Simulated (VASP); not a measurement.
Set up this calculation in VASP 6.6.1, as the native input.

```
Task                   : single point
Functional             : PBE
Potentials or basis    : VASP PAW PBE potentials, release 64 (Lu, Zn)
Cutoff                 : 520 eV
k mesh                 : 2 × 2 × 2
Occupations            : gaussian, width 0.1 eV
Spin                   : no spin polarisation
Dipole correction      : no
Further INCAR settings : LREAL = Auto; ALGO = Normal; EDIFF = 1e-07; NBANDS = 148
```

The structure of Lu7Zn8 (a cell with a defect) lies in POSCAR:

```
Lu7Zn8
1.0
    7.0809820000      0.0000000000      0.0000000000
    0.0000000000      7.0809820000      0.0000000000
    0.0000000000      0.0000000000      7.0809820000
Lu Zn
7 8
Direct
    0.0003185999     -0.0570570579      0.0001225819
    0.0012087307      0.0142874251      0.4993861021
    0.0002825879      0.5052345847      0.5006482152
    0.5000052253      0.0143043719      0.0023136621
    0.5013741032     -0.0056658808      0.5029808013
    0.5006620551      0.5052504017      0.0001405172
    0.5001883919      0.4676335853      0.4998873038
    0.2015128693      0.2709691961      0.2013586534
    0.2031965340      0.2685332345      0.7972689381
    0.2744365118      0.7460612102      0.2744913064
    0.2737472006      0.7451123305      0.7273059019
    0.7982442266      0.2696385897      0.2022164440
    0.7967589806      0.2674030240      0.7966145091
    0.7267802686      0.7458746541      0.2742917578
    0.7274676027      0.7448370862      0.7275005077
```

The input as run:

INCAR

```
SYSTEM = Lu7Zn8
PREC     = Accurate       ! precision mode
ENCUT    = 520            ! plane-wave cutoff, eV
EDIFF    = 1E-7           ! SCF threshold, eV
ISMEAR   = 0              ! smearing method
SIGMA    = 0.1            ! smearing width, eV
LREAL    = Auto         
LASPH    = .True.         ! aspherical terms in the spheres
NELM     = 60             ! most SCF steps
ALGO     = Normal         ! electronic algorithm
ISIF     = 2              ! what is computed and relaxed
LWAVE    = .False.        ! write WAVECAR
LCHARG   = .False.        ! write CHGCAR
GGA      = PE             ! functional
NBANDS   = 148            ! bands
```

KPOINTS

```
Automatic mesh
0
Gamma
  2 2 2
  0 0 0
```

Potentials or basis: VASP PAW PBE potentials, release 64 (Lu, Zn).

The run is started by

```sh
$ cat potpaw_PBE.64/Lu/POTCAR potpaw_PBE.64/Zn/POTCAR > POTCAR
$ mpirun -np 1 vasp_std > vasp.out
```

It gave:

- Pressure: -4.0 GPa
- Largest force: 0.017 eV/Å
- Band gap on the k mesh: none (metal or under the smearing width)

Caveat: the k mesh is coarse (spacing up to 0.44 Å⁻¹), so the values aren't converged.

It took 13 min on 1 thread of AMD EPYC 9R14 (Zen 4), with other jobs on the host, peak memory 0.53 GiB.
